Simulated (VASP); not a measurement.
# Ba3SnS4 (Pm-3m) in VASP: single point with r2SCAN

Aim: the single point of Ba3SnS4 with r2SCAN.

Program: VASP 6.6.1. These are calculated values, not measurements. Logs are shortened: lines on timing, memory, paths and dates and some standing lists are left out, and cuts for length are marked.

## (1) The cell of the first run

The structure is cubic, space group Pm-3m (No. 221). Conventional cell: a = 6.333 Å, b = 6.333 Å, c = 6.333 Å, α = 90.00°, β = 90.00°, γ = 90.00°. Within 4.2 Å of Ba (site symmetry 4/mmm) lie 6 S at 3.17 Å. Within 4.2 Å of Sn (site symmetry m-3m) lie 6 S at 3.17 Å. Within 4.2 Å of S (site symmetry m-3m) lie 6 Ba at 3.17 Å. Within 4.2 Å of S (site symmetry 4/mmm) lie 4 Ba at 3.17 Å and 2 Sn at 3.17 Å.

## (2) Single point, r2SCAN

The input, POSCAR:

```
Ba3SnS4
1.0
    0.0000000000      6.3325770000      0.0000000000
    0.0000000000      0.0000000000      6.3325770000
    6.3325770000      0.0000000000      0.0000000000
Ba Sn S
3 1 4
Direct
    0.0000000000      0.5000000000      0.0000000000
    0.5000000000      0.0000000000      0.0000000000
    0.0000000000      0.0000000000      0.5000000000
    0.5000000000      0.5000000000      0.5000000000
    0.0000000000      0.0000000000      0.0000000000
    0.5000000000      0.0000000000      0.5000000000
    0.0000000000      0.5000000000      0.5000000000
    0.5000000000      0.5000000000      0.0000000000
```

The input, INCAR.step1:

```
PREC = Accurate ; ENCUT = 520
ISMEAR = 0 ; SIGMA = 0.01
LREAL = F ; LASPH = T
NELM = 60 ; NBANDS = 44
GGA = PE ; ALGO = Normal
EDIFF = 1E-4 ; LWAVE = T
LCHARG = F
```

The input, INCAR.step2:

```
PREC = Accurate ; ENCUT = 520
EDIFF = 1E-6 ; ISMEAR = 0
SIGMA = 0.01 ; LREAL = F
LASPH = T ; NELM = 60
ALGO = Normal ; ISIF = 2
LWAVE = F ; LCHARG = F
METAGGA = R2SCAN ; LMIXTAU = T
NBANDS = 44 ; ISTART = 1
```

The input, KPOINTS:

```
Automatic mesh
0
Gamma
  4 4 4
```

Potentials or basis: VASP PAW PBE potentials, release 64 (Ba_sv, Sn_d, S).

On the command line:

```sh
$ cat potpaw_PBE.64/Ba_sv/POTCAR potpaw_PBE.64/Sn_d/POTCAR potpaw_PBE.64/S/POTCAR > POTCAR
$ cp INCAR.step1 INCAR
$ mpirun -np 1 vasp_std > vasp.out
$ cp INCAR.step2 INCAR
$ mpirun -np 1 vasp_std > vasp.out
```

OUTCAR:

```text
PREC = Accurate
   ENCUT = 520
   EDIFF = 1E-6
   ISMEAR = 0
   LREAL = F
   LASPH = T
   NELM = 60
   ISIF = 2
   METAGGA = R2SCAN
   ISTART = 1

 ion  position               nearest neighbor table
   1  0.000  0.500  0.000-   5 3.17   7 3.17   8 3.17   7 3.17   5 3.17   8 3.17   3 4.48   2 4.48
                             3 4.48   2 4.48   3 4.48   2 4.48   3 4.48   2 4.48
   2  0.500  0.000  0.000-   5 3.17   6 3.17   8 3.17   6 3.17   8 3.17   5 3.17   3 4.48   1 4.48
                             1 4.48   1 4.48   3 4.48   3 4.48   3 4.48   1 4.48
   3  0.000  0.000  0.500-   5 3.17   6 3.17   7 3.17   5 3.17   7 3.17   6 3.17   2 4.48   2 4.48
                             1 4.48   1 4.48   1 4.48   2 4.48   1 4.48   2 4.48
   4  0.500  0.500  0.500-   6 3.17   7 3.17   8 3.17   8 3.17   6 3.17   7 3.17
   5  0.000  0.000  0.000-   1 3.17   2 3.17   3 3.17   3 3.17   1 3.17   2 3.17
   6  0.500  0.000  0.500-   2 3.17   3 3.17   4 3.17   2 3.17   4 3.17   3 3.17
   7  0.000  0.500  0.500-   1 3.17   3 3.17   4 3.17   1 3.17   3 3.17   4 3.17
   8  0.500  0.500  0.000-   1 3.17   2 3.17   4 3.17   4 3.17   2 3.17   1 3.17

  LATTYP: Found a simple cubic cell.
 ALAT       =     6.3325770000

  Lattice vectors:

 A1 = (   0.0000000000,   6.3325770000,   0.0000000000)
 A2 = (   0.0000000000,   0.0000000000,   6.3325770000)
 A3 = (   6.3325770000,   0.0000000000,   0.0000000000)

Analysis of symmetry for initial positions (statically):
=====================================================================
 Subroutine PRICEL returns:
 Original cell was already a primitive cell.

 Routine SETGRP: Setting up the symmetry group for a
 simple cubic supercell.

 Subroutine GETGRP returns: Found 48 space group operations
 (whereof 48 operations were pure point group operations)
 out of a pool of 48 trial point group operations.

The static configuration has the point symmetry O_h .

Analysis of symmetry for dynamics (positions and initial velocities):
=====================================================================
 Subroutine PRICEL returns:
 Original cell was already a primitive cell.

 Routine SETGRP: Setting up the symmetry group for a
 simple cubic supercell.

 Subroutine GETGRP returns: Found 48 space group operations
 (whereof 48 operations were pure point group operations)
 out of a pool of 48 trial point group operations.

The dynamic configuration has the point symmetry O_h .

 Subroutine INISYM returns: Found 48 space group operations
 (whereof 48 operations are pure point group operations),
 and found     1 'primitive' translations

----------------------------------------------------------------------------------------

                                     Primitive cell

  volume of cell :     253.9460

  direct lattice vectors                    reciprocal lattice vectors
     0.000000000  6.332577000  0.000000000     0.000000000  0.157913595  0.000000000
     0.000000000  0.000000000  6.332577000     0.000000000  0.000000000  0.157913595
     6.332577000  0.000000000  0.000000000     0.157913595  0.000000000  0.000000000

  length of vectors
     6.332577000  6.332577000  6.332577000     0.157913595  0.157913595  0.157913595

  position of ions in fractional coordinates (direct lattice)
     0.000000000  0.500000000  0.000000000
     0.500000000  0.000000000  0.000000000
     0.000000000  0.000000000  0.500000000
     0.500000000  0.500000000  0.500000000
     0.000000000  0.000000000  0.000000000
     0.500000000  0.000000000  0.500000000
     0.000000000  0.500000000  0.500000000
     0.500000000  0.500000000  0.000000000

  ion indices of the primitive-cell ions
   primitive index   ion index
                 1           1
                 2           2
                 3           3
                 4           4
                 5           5
                 6           6
                 7           7
                 8           8

----------------------------------------------------------------------------------------

 KPOINTS: Automatic mesh

Automatic generation of k-mesh.
 Grid dimensions read from file:
 generate k-points for:    4    4    4

 Generating k-lattice:

  Cartesian coordinates                     Fractional coordinates (reciprocal lattice)
     0.000000000  0.039478399  0.000000000     0.250000000  0.000000000  0.000000000
     0.000000000  0.000000000  0.039478399     0.000000000  0.250000000  0.000000000
     0.039478399  0.000000000  0.000000000     0.000000000  0.000000000  0.250000000

  Length of vectors
     0.039478399  0.039478399  0.039478399

  Shift w.r.t. Gamma in fractional coordinates (k-lattice)
     0.000000000  0.000000000  0.000000000

 Subroutine IBZKPT returns following result:
 ===========================================

 Found     10 irreducible k-points:

 Following reciprocal coordinates:
            Coordinates               Weight
  0.000000  0.000000  0.000000      1.000000
  0.250000  0.000000  0.000000      6.000000
  0.500000  0.000000  0.000000      3.000000
  0.250000  0.250000  0.000000     12.000000
  0.500000  0.250000  0.000000     12.000000
  0.500000  0.500000  0.000000      3.000000
  0.250000  0.250000  0.250000      8.000000
  0.500000  0.250000  0.250000     12.000000
  0.500000  0.500000  0.250000      6.000000
  0.500000  0.500000  0.500000      1.000000
   k-points           NKPTS =     10   k-points in BZ     NKDIM =     10   number of bands    NBANDS=     44
   number of dos      NEDOS =    301   number of ions     NIONS =      8
   total plane-waves  NPLWV = 110592
   dimension x,y,z NGX =    48 NGY =   48 NGZ =   48
   dimension x,y,z NGXF=    96 NGYF=   96 NGZF=   96
   ions per type =               3   1   4
   NGX,Y,Z   is equivalent  to a cutoff of  12.60, 12.60, 12.60 a.u.
   NGXF,Y,Z  is equivalent  to a cutoff of  25.20, 25.20, 25.20 a.u.
 SYSTEM =  unknown system
   PREC   = accura    normal or accurate (medium, high low for compatibility)
   ISTART =      1    job   : 0-new  1-cont  2-samecut
   ICHARG =      0    charge: 1-file 2-atom 10-const
   ISPIN  =      1    spin polarized calculation?
   LNONCOLLINEAR =      F non collinear calculations
   LSORBIT =      F    spin-orbit coupling
   LASPH  =      T    aspherical Exc in radial PAW
   ENCUT  =  520.0 eV  38.22 Ry    6.18 a.u.  11.77 11.77 11.77*2*pi/ulx,y,z
   NELM   =     60;   NELMIN=  2; NELMDL=  0     # of ELM steps
   EDIFF  = 0.1E-05   stopping-criterion for ELM
   LREAL  =      F    real-space projection
   EDIFFG = 0.1E-04   stopping-criterion for IOM
   NSW    =      0    number of steps for IOM
   IBRION =     -1    ionic relax: 0-MD 1-quasi-New 2-CG
   NFREE  =      0    steps in history (QN), initial steepest desc. (CG)
   ISIF   =      2    stress and relaxation
   ISYM   =      2    0-nonsym 1-usesym 2-fastsym
   POTIM  = 0.5000    time-step for ionic-motion
   TEBEG  =    0.0;   TEEND  =   0.0 temperature during run
   PSTRESS=    0.0 pullay stress
   NELECT =      68.0000    total number of electrons
   NUPDOWN=      -1.0000    fix difference up-down
   EMIN   =  10.00;   EMAX   =-10.00  energy-range for DOS
   EFERMI =   0.00;   METHOD = LEGACY
   ISMEAR =     0;   SIGMA  =   0.01  broadening in eV -4-tet -1-fermi 0-gaus
   EFERMI_NEDOS =   21; number of points for ismear=-14 and -15
   IALGO  =     38    algorithm
   IMIX   =      4    mixing-type and parameters
     AMIX     =   0.40;   BMIX     =  1.00
     AMIX_MAG =   1.60;   BMIX_MAG =  1.00
  volume/ion in A,a.u.               =      31.74       214.21
  Fermi-wavevector in a.u.,A,eV,Ry     =   1.055190  1.994020 15.149079  1.113426
  Thomas-Fermi vector in A             =   2.190379
   LORBIT       =      0    0 simple, 1 ext, 2 COOP (PROOUT), +10 PAW based schemes
   METAGGA = R2SCAN    functional components
   LHFCALC =     F    Hartree Fock is set to
   AEXX    =    0.0000 exact exchange contribution
   IVDW    =     0    specifies the selected vdW correction
   LEPSILON=     F    determine dielectric tensor
   LRPA    =     F    only Hartree local field effects (RPA)
 non-spin polarized calculation
 Gauss-broadening in eV      SIGMA  =   0.01
  energy-cutoff  :      520.00
  volume of cell :      253.95
 maximum number of plane-waves:      6872
 NGX is ok and might be reduce to    48
   NGX = 23   NGY = 23   NGZ = 23

 number of electron      68.0000013 magnetization

 Free energy of the ion-electron system (eV)
  ---------------------------------------------------
  ext. energy  EPLUGINS =         0.00000000
  ---------------------------------------------------
  free energy    TOTEN  =      -150.75437347 eV

  energy without entropy =     -150.75437347  energy(sigma->0) =     -150.75437347

 E-fermi :   2.5717     XC(G=0):  -9.1951

 val. band max:        2.4812811010   @ k =   0.5000   0.5000   0.5000
 cond. band min:       3.6916960865   @ k =   0.5000   0.5000   0.5000
 fundamental gap:      1.2104149855
 Fermi energy:         2.5717464644

 k-point     1 :       0.0000    0.0000    0.0000
  band No.  band energies     occupation
      1     -25.0521      2.00000
      2     -25.0003      2.00000
      3     -25.0003      2.00000
      4     -19.7489      2.00000
      5     -19.7489      2.00000
      6     -19.7489      2.00000
[... 36 lines left out ...]
     43       7.1947      0.00000
     44       7.2592      0.00000

 k-point     2 :       0.2500    0.0000    0.0000
  band No.  band energies     occupation
      1     -25.0452      2.00000
      2     -25.0066      2.00000
      3     -24.9999      2.00000
      4     -19.7489      2.00000
      5     -19.7489      2.00000
      6     -19.7489      2.00000
[... 36 lines left out ...]
     43       7.4342      0.00000
     44       7.4342      0.00000

 k-point     3 :       0.5000    0.0000    0.0000
  band No.  band energies     occupation
      1     -25.0342      2.00000
      2     -25.0170      2.00000
      3     -24.9996      2.00000
      4     -19.7489      2.00000
      5     -19.7489      2.00000
      6     -19.7489      2.00000
[... 318 lines left out ...]
     43       8.1061      0.00000
     44       8.2433      0.00000

 k-point    10 :       0.5000    0.5000    0.5000
  band No.  band energies     occupation
      1     -25.0156      2.00000
      2     -25.0156      2.00000
      3     -25.0156      2.00000
      4     -19.7489      2.00000
      5     -19.7489      2.00000
      6     -19.7489      2.00000
[... 36 lines left out ...]
     43       8.6365      0.00000
     44       8.6389      0.00000

------------------------ aborting loop because EDIFF is reached ----------------------------------------

  FORCE on cell =-STRESS in cart. coord.  units (eV):
  Direction    XX          YY          ZZ          XY          YZ          ZX
  --------------------------------------------------------------------------------------
  -------------------------------------------------------------------------------------
  Total       -0.3196622     -0.3196622     -0.3196622     -0.0000000      0.0000000      0.0000000
  in kB       -2.0167887     -2.0167887     -2.0167887     -0.0000000      0.0000000      0.0000000
  external PRESSURE =      -2.0167887 kB  Pullay stress =       0.0000000 kB

 VOLUME and BASIS-vectors are now :
 -----------------------------------------------------------------------------
  energy-cutoff  :      520.00
  volume of cell :      253.95
      direct lattice vectors                 reciprocal lattice vectors
     0.000000000  6.332577000  0.000000000     0.000000000  0.157913595  0.000000000
     0.000000000  0.000000000  6.332577000     0.000000000  0.000000000  0.157913595
     6.332577000  0.000000000  0.000000000     0.157913595  0.000000000  0.000000000

 POSITION                                       TOTAL-FORCE (eV/Angst)
 -----------------------------------------------------------------------------------
      0.00000      0.00000      3.16629         0.000000      0.000000      0.000000
      0.00000      3.16629      0.00000         0.000000      0.000000      0.000000
      3.16629      0.00000      0.00000         0.000000      0.000000      0.000000
      3.16629      3.16629      3.16629         0.000000      0.000000      0.000000
      0.00000      0.00000      0.00000         0.000000      0.000000      0.000000
      3.16629      3.16629      0.00000         0.000000      0.000000      0.000000
      3.16629      0.00000      3.16629         0.000000      0.000000      0.000000
      0.00000      3.16629      3.16629         0.000000      0.000000      0.000000
 -----------------------------------------------------------------------------------
    total drift:                                0.000000      0.000000      0.000000

  FREE ENERGIE OF THE ION-ELECTRON SYSTEM (eV)
  ---------------------------------------------------
  free  energy   TOTEN  =      -150.7543734682 eV

  energy  without entropy=     -150.7543734682  energy(sigma->0) =     -150.75437347
```

Run time: 3.3 min. Hardware: 1 thread of Intel Xeon 6975P-C (Granite Rapids), shared host; peak memory 0.42 GiB.

What came out:

| Property | Result |
| --- | --- |
| Free energy | -150.7544 eV |
| Pressure | -0.2 GPa |
| Band gap on the k mesh | 1.21 eV |

Levels at points of the mesh, in eV from the valence-band top:
```tsv
k point	band 32	band 33	band 34	band 35	band 36	band 37
(0.00, 0.00, 0.00)	-0.85	-0.85	-0.85	2.01	2.01	2.01
(0.50, 0.00, 0.00)	-0.96	-0.96	-0.70	1.95	2.40	3.32
(0.50, 0.50, 0.00)	-1.23	-1.23	-0.33	1.60	1.60	3.75
(0.50, 0.50, 0.50)	-1.42	-1.42	0.00	1.21	1.21	1.21
```

Caveat: the PAW data sets were made with another functional, which shifts forces and pressure a little; spin-orbit coupling is left out, which moves the levels of the heavy elements. A k mesh can miss the band edges.
